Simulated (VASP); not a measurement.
# LiPb (R-3m) in VASP: single point with PBEsol

Aim: the single point of LiPb with PBEsol.

Everything below comes from runs of VASP 6.6.1. Logs are shortened: lines on timing, memory, paths and dates and some standing lists are left out, and cuts for length are marked.

## 1. The structure

The structure is trigonal, space group R-3m (No. 166). The conventional cell has a = 4.987 Å, b = 4.987 Å, c = 6.188 Å, α = 90.00°, β = 90.00°, γ = 120.00°. Li (site symmetry -3m) has 8 Pb at 3.06 to 3.09 Å as nearest neighbours. Around Pb (site symmetry -3m) lie 8 Li at 3.06 to 3.09 Å.

## 2. Single point, PBEsol

File INCAR:

```
SYSTEM = LiPb
PREC = Accurate ; ENCUT = 520
EDIFF = 1E-7 ; ISMEAR = 0
SIGMA = 0.15 ; LREAL = .False.
LASPH = .True. ; NELM = 80
ALGO = Fast ; ISIF = 2
LWAVE = .False. ; LCHARG = .False.
GGA = PS ; NBANDS = 16
```

File KPOINTS:

```
Automatic mesh
0
Gamma
  12 12 12
  0 0 0
```

File POSCAR:

```
LiPb
1.0
    2.4935002839      1.4396230601      2.0626700000
   -2.4935002839      1.4396230601      2.0626700000
    0.0000000000     -2.8792461203      2.0626700000
Li Pb
1 1
Direct
    0.5000000000      0.5000000000      0.5000000000
    0.0000000000      0.0000000000      0.0000000000
```

Potentials or basis: VASP PAW PBE potentials, release 64 (Li_sv, Pb_d).

Launch:

```sh
$ cat potpaw_PBE.64/Li_sv/POTCAR potpaw_PBE.64/Pb_d/POTCAR > POTCAR
$ mpirun -np 1 vasp_std > vasp.out
```

OUTCAR:

```text
SYSTEM = LiPb
   PREC = Accurate
   ENCUT = 520
   EDIFF = 1E-7
   ISMEAR = 0
   LREAL = .False.
   LASPH = .True.
   NELM = 80
   ISIF = 2
   GGA = PS

 ion  position               nearest neighbor table
   1  0.500  0.500  0.500-   2 3.06   2 3.06   2 3.06   2 3.06   2 3.06   2 3.06   2 3.09   2 3.09

   2  0.000  0.000  0.000-   1 3.06   1 3.06   1 3.06   1 3.06   1 3.06   1 3.06   1 3.09   1 3.09

  LATTYP: Found a trigonal (rhomboedric) cell.
 ALAT       =     3.5418449641
 COS(alpha) =     0.0087350608

  Lattice vectors:

 A1 = (   2.4935002839,   1.4396230601,   2.0626700000)
 A2 = (  -2.4935002839,   1.4396230601,   2.0626700000)
 A3 = (   0.0000000000,  -2.8792461203,   2.0626700000)

Analysis of symmetry for initial positions (statically):
=====================================================================
 Subroutine PRICEL returns:
 Original cell was already a primitive cell.

 Routine SETGRP: Setting up the symmetry group for a
 trigonal (rhombohedral) supercell.

 Subroutine GETGRP returns: Found 12 space group operations
 (whereof 12 operations were pure point group operations)
 out of a pool of 12 trial point group operations.

The static configuration has the point symmetry D_3d.

Analysis of symmetry for dynamics (positions and initial velocities):
=====================================================================
 Subroutine PRICEL returns:
 Original cell was already a primitive cell.

 Routine SETGRP: Setting up the symmetry group for a
 trigonal (rhombohedral) supercell.

 Subroutine GETGRP returns: Found 12 space group operations
 (whereof 12 operations were pure point group operations)
 out of a pool of 12 trial point group operations.

The dynamic configuration has the point symmetry D_3d.

 Subroutine INISYM returns: Found 12 space group operations
 (whereof 12 operations are pure point group operations),
 and found     1 'primitive' translations

----------------------------------------------------------------------------------------

                                     Primitive cell

  volume of cell :      44.4262

  direct lattice vectors                    reciprocal lattice vectors
     2.493500284  1.439623060  2.062670000     0.200521333  0.115771045  0.161602842
    -2.493500284  1.439623060  2.062670000    -0.200521333  0.115771045  0.161602842
     0.000000000 -2.879246120  2.062670000     0.000000000 -0.231542091  0.161602842

  length of vectors
     3.541844964  3.541844964  3.541844964     0.282360086  0.282360086  0.282360086

  position of ions in fractional coordinates (direct lattice)
     0.500000000  0.500000000  0.500000000
     0.000000000  0.000000000  0.000000000

  ion indices of the primitive-cell ions
   primitive index   ion index
                 1           1
                 2           2

----------------------------------------------------------------------------------------

 KPOINTS: Automatic mesh

Automatic generation of k-mesh.
 Grid dimensions read from file:
 generate k-points for:   12   12   12

 Generating k-lattice:

  Cartesian coordinates                     Fractional coordinates (reciprocal lattice)
     0.016710111  0.009647587  0.013466903     0.083333333  0.000000000  0.000000000
    -0.016710111  0.009647587  0.013466903     0.000000000  0.083333333  0.000000000
     0.000000000 -0.019295174  0.013466903     0.000000000  0.000000000  0.083333333

  Length of vectors
     0.023530007  0.023530007  0.023530007

  Shift w.r.t. Gamma in fractional coordinates (k-lattice)
     0.000000000  0.000000000  0.000000000

 Subroutine IBZKPT returns following result:
 ===========================================

 Found    189 irreducible k-points:

 Following reciprocal coordinates:
            Coordinates               Weight
  0.000000  0.000000  0.000000      1.000000
  0.083333  0.000000  0.000000      6.000000
  0.166667 -0.000000  0.000000      6.000000
  0.250000  0.000000 -0.000000      6.000000
  0.333333  0.000000 -0.000000      6.000000
  0.416667  0.000000  0.000000      6.000000
[... 16 lines left out ...]
  0.500000  0.166667  0.000000     12.000000
 -0.416667  0.166667  0.000000     12.000000
 [... further k-points ...]
   k-points           NKPTS =    189   k-points in BZ     NKDIM =    189   number of bands    NBANDS=     16
   number of dos      NEDOS =    301   number of ions     NIONS =      2
   total plane-waves  NPLWV =  21952
   dimension x,y,z NGX =    28 NGY =   28 NGZ =   28
   dimension x,y,z NGXF=    56 NGYF=   56 NGZF=   56
   ions per type =               1   1
   NGX,Y,Z   is equivalent  to a cutoff of  13.14, 13.14, 13.14 a.u.
   NGXF,Y,Z  is equivalent  to a cutoff of  26.29, 26.29, 26.29 a.u.
 SYSTEM =  LiPb
   PREC   = accura    normal or accurate (medium, high low for compatibility)
   ISTART =      0    job   : 0-new  1-cont  2-samecut
   ICHARG =      2    charge: 1-file 2-atom 10-const
   ISPIN  =      1    spin polarized calculation?
   LNONCOLLINEAR =      F non collinear calculations
   LSORBIT =      F    spin-orbit coupling
   LASPH  =      T    aspherical Exc in radial PAW
   ENCUT  =  520.0 eV  38.22 Ry    6.18 a.u.   6.59  6.59  6.59*2*pi/ulx,y,z
   NELM   =     80;   NELMIN=  2; NELMDL= -5     # of ELM steps
   EDIFF  = 0.1E-06   stopping-criterion for ELM
   LREAL  =      F    real-space projection
   EDIFFG = 0.1E-05   stopping-criterion for IOM
   NSW    =      0    number of steps for IOM
   IBRION =     -1    ionic relax: 0-MD 1-quasi-New 2-CG
   NFREE  =      0    steps in history (QN), initial steepest desc. (CG)
   ISIF   =      2    stress and relaxation
   ISYM   =      2    0-nonsym 1-usesym 2-fastsym
   POTIM  = 0.5000    time-step for ionic-motion
   TEBEG  =    0.0;   TEEND  =   0.0 temperature during run
   PSTRESS=    0.0 pullay stress
   NELECT =      17.0000    total number of electrons
   NUPDOWN=      -1.0000    fix difference up-down
   EMIN   =  10.00;   EMAX   =-10.00  energy-range for DOS
   EFERMI =   0.00;   METHOD = LEGACY
   ISMEAR =     0;   SIGMA  =   0.15  broadening in eV -4-tet -1-fermi 0-gaus
   EFERMI_NEDOS =   21; number of points for ismear=-14 and -15
   IALGO  =     68    algorithm
   IMIX   =      4    mixing-type and parameters
     AMIX     =   0.40;   BMIX     =  1.00
     AMIX_MAG =   1.60;   BMIX_MAG =  1.00
  volume/ion in A,a.u.               =      22.21       149.90
  Fermi-wavevector in a.u.,A,eV,Ry     =   1.188533  2.246002 19.219749  1.412612
  Thomas-Fermi vector in A             =   2.324661
   LORBIT       =      0    0 simple, 1 ext, 2 COOP (PROOUT), +10 PAW based schemes
   GGA     = PS    functional components
   LHFCALC =     F    Hartree Fock is set to
   AEXX    =    0.0000 exact exchange contribution
   IVDW    =     0    specifies the selected vdW correction
   LEPSILON=     F    determine dielectric tensor
   LRPA    =     F    only Hartree local field effects (RPA)
 non-spin polarized calculation
 RMM-DIIS sequential band-by-band and
 Gauss-broadening in eV      SIGMA  =   0.15
  energy-cutoff  :      520.00
  volume of cell :       44.43
 maximum number of plane-waves:      1222
   NGX = 13   NGY = 13   NGZ = 13

 number of electron      17.0000014 magnetization

 Free energy of the ion-electron system (eV)
  ---------------------------------------------------
  ext. energy  EPLUGINS =         0.00000000
  ---------------------------------------------------
  free energy    TOTEN  =        -6.54637094 eV

  energy without entropy =       -6.53686481  energy(sigma->0) =       -6.54161788

 E-fermi :   5.4137     XC(G=0):  -9.5556

 val. band max:        5.4135515709   @ k =   0.5000   0.2500  -0.0000
 cond. band min:       5.4279555549   @ k =  -0.2500   0.3333   0.2500
 fundamental gap:      0.0144039839
 Fermi energy:         5.4136914380

 k-point     1 :       0.0000    0.0000    0.0000
  band No.  band energies     occupation
      1     -40.6086      2.00000
      2     -11.4208      2.00000
      3     -11.4208      2.00000
      4     -11.1776      2.00000
      5     -11.1776      2.00000
      6     -11.1754      2.00000
[... 8 lines left out ...]
     15      18.1663      0.00000
     16      18.1663      0.00000

 k-point     2 :       0.0833    0.0000    0.0000
  band No.  band energies     occupation
      1     -40.6085      2.00000
      2     -11.4198      2.00000
      3     -11.4061      2.00000
      4     -11.1828      2.00000
      5     -11.1815      2.00000
      6     -11.1762      2.00000
[... 8 lines left out ...]
     15      17.7305      0.00000
     16      17.8696      0.00000

 k-point     3 :       0.1667   -0.0000    0.0000
  band No.  band energies     occupation
      1     -40.6083      2.00000
      2     -11.4172      2.00000
      3     -11.3662      2.00000
      4     -11.1970      2.00000
      5     -11.1955      2.00000
      6     -11.1751      2.00000
[... 8 lines left out ...]
     15      16.6445      0.00000
     16      17.2090      0.00000

 k-point     4 :       0.2500    0.0000   -0.0000
  band No.  band energies     occupation
      1     -40.6080      2.00000
      2     -11.4136      2.00000
      3     -11.3120      2.00000
      4     -11.2164      2.00000
      5     -11.2147      2.00000
      6     -11.1734      2.00000
[... 8 lines left out ...]
     15      15.8506      0.00000
     16      17.2437      0.00000

 k-point     5 :       0.3333    0.0000   -0.0000
  band No.  band energies     occupation
      1     -40.6076      2.00000
      2     -11.4099      2.00000
      3     -11.2584      2.00000
      4     -11.2356      2.00000
      5     -11.2337      2.00000
      6     -11.1717      2.00000
[... 8 lines left out ...]
     15      15.5005      0.00000
     16      16.1339      0.00000

 k-point     6 :       0.4167    0.0000    0.0000
  band No.  band energies     occupation
      1     -40.6074      2.00000
      2     -11.4073      2.00000
      3     -11.2497      2.00000
      4     -11.2479      2.00000
      5     -11.2191      2.00000
      6     -11.1705      2.00000
[... 8 lines left out ...]
     15      15.0973      0.00000
     16      15.2190      0.00000

 k-point     7 :       0.5000    0.0000   -0.0000
  band No.  band energies     occupation
      1     -40.6073      2.00000
      2     -11.4063      2.00000
      3     -11.2548      2.00000
      4     -11.2529      2.00000
      5     -11.2049      2.00000
      6     -11.1700      2.00000
[... 8 lines left out ...]
     15      14.7516      0.00000
     16      14.9491      0.00000

 k-point     8 :       0.0833    0.0833   -0.0000
  band No.  band energies     occupation
      1     -40.6085      2.00000
      2     -11.4121      2.00000
      3     -11.3981      2.00000
      4     -11.1876      2.00000
      5     -11.1820      2.00000
      6     -11.1810      2.00000
[... 8 lines left out ...]
     15      17.4275      0.00000
     16      17.7748      0.00000

 k-point     9 :       0.1667    0.0833   -0.0000
  band No.  band energies     occupation
      1     -40.6082      2.00000
      2     -11.4069      2.00000
      3     -11.3606      2.00000
      4     -11.2021      2.00000
      5     -11.1956      2.00000
      6     -11.1802      2.00000
[... 8 lines left out ...]
     15      16.5658      0.00000
     16      17.2309      0.00000
[... 172 lines left out ...]
 k-point    19 :       0.1667    0.1667   -0.0000
  band No.  band energies     occupation
      1     -40.6080      2.00000
      2     -11.3891      2.00000
      3     -11.3349      2.00000
      4     -11.2174      2.00000
      5     -11.1945      2.00000
      6     -11.1940      2.00000
[... 8 lines left out ...]
     15      16.1778      0.00000
     16      16.8209      0.00000

 k-point    20 :       0.2500    0.1667   -0.0000
  band No.  band energies     occupation
      1     -40.6076      2.00000
      2     -11.3791      2.00000
      3     -11.2858      2.00000
      4     -11.2382      2.00000
      5     -11.2133      2.00000
      6     -11.1923      2.00000
[... 8 lines left out ...]
     15      16.1488      0.00000
     16      16.8639      0.00000

 k-point    21 :       0.3333    0.1667   -0.0000
  band No.  band energies     occupation
      1     -40.6073      2.00000
      2     -11.3735      2.00000
      3     -11.2590      2.00000
      4     -11.2333      2.00000
      5     -11.2314      2.00000
      6     -11.1903      2.00000
[... 8 lines left out ...]
     15      15.7862      0.00000
     16      18.4269      0.00000

 k-point    22 :       0.4167    0.1667   -0.0000
  band No.  band energies     occupation
      1     -40.6071      2.00000
      2     -11.3701      2.00000
      3     -11.2739      2.00000
      4     -11.2461      2.00000
      5     -11.1933      2.00000
      6     -11.1888      2.00000
[... 8 lines left out ...]
     15      16.0273      0.00000
     16      17.6389      0.00000

 k-point    23 :       0.5000    0.1667    0.0000
  band No.  band energies     occupation
      1     -40.6070      2.00000
      2     -11.3690      2.00000
      3     -11.2792      2.00000
      4     -11.2511      2.00000
      5     -11.1886      2.00000
      6     -11.1787      2.00000
[... 8 lines left out ...]
     15      16.5967      0.00000
     16      16.8943      0.00000

 k-point    24 :      -0.4167    0.1667    0.0000
  band No.  band energies     occupation
      1     -40.6071      2.00000
      2     -11.3701      2.00000
      3     -11.2735      2.00000
      4     -11.2461      2.00000
      5     -11.1935      2.00000
      6     -11.1888      2.00000
[... 8 lines left out ...]
     15      16.1743      0.00000
     16      17.4178      0.00000

 [... further k-points ...]

------------------------ aborting loop because EDIFF is reached ----------------------------------------

  FORCE on cell =-STRESS in cart. coord.  units (eV):
  Direction    XX          YY          ZZ          XY          YZ          ZX
  --------------------------------------------------------------------------------------
  -------------------------------------------------------------------------------------
  Total       -0.1940414     -0.1940414     -0.3242679      0.0000000      0.0000000      0.0000000
  in kB       -6.9978677     -6.9978677    -11.6943282      0.0000000      0.0000000      0.0000000
  external PRESSURE =      -8.5633545 kB  Pullay stress =       0.0000000 kB

 VOLUME and BASIS-vectors are now :
 -----------------------------------------------------------------------------
  energy-cutoff  :      520.00
  volume of cell :       44.43
      direct lattice vectors                 reciprocal lattice vectors
     2.493500284  1.439623060  2.062670000     0.200521333  0.115771045  0.161602842
    -2.493500284  1.439623060  2.062670000    -0.200521333  0.115771045  0.161602842
     0.000000000 -2.879246120  2.062670000     0.000000000 -0.231542091  0.161602842

 POSITION                                       TOTAL-FORCE (eV/Angst)
 -----------------------------------------------------------------------------------
      0.00000     -0.00000      3.09400        -0.000000      0.000000     -0.000000
      0.00000      0.00000      0.00000         0.000000     -0.000000      0.000000
 -----------------------------------------------------------------------------------
    total drift:                               -0.000000     -0.000000      0.000000

  FREE ENERGIE OF THE ION-ELECTRON SYSTEM (eV)
  ---------------------------------------------------
  free  energy   TOTEN  =        -6.5463709429 eV

  energy  without entropy=       -6.5368648130  energy(sigma->0) =       -6.54161788
```

Run time: 4.2 min. Hardware: 1 thread of AMD EPYC 7R43 (Zen 3), shared host; peak memory 0.21 GiB.

Results:

```yaml
Free_energy: -6.5464 eV
Band_gap_on_the_k_mesh: none (metal or under the smearing width)
```

Caveat: the cutoff is under 1.25 times the usual one of these potentials, so pressure, stress and relaxed cells hold a basis-set (Pulay) error; the PAW data sets were made with another functional, which shifts forces and pressure a little. Spin-orbit coupling is left out, which matters for the levels of Pb.
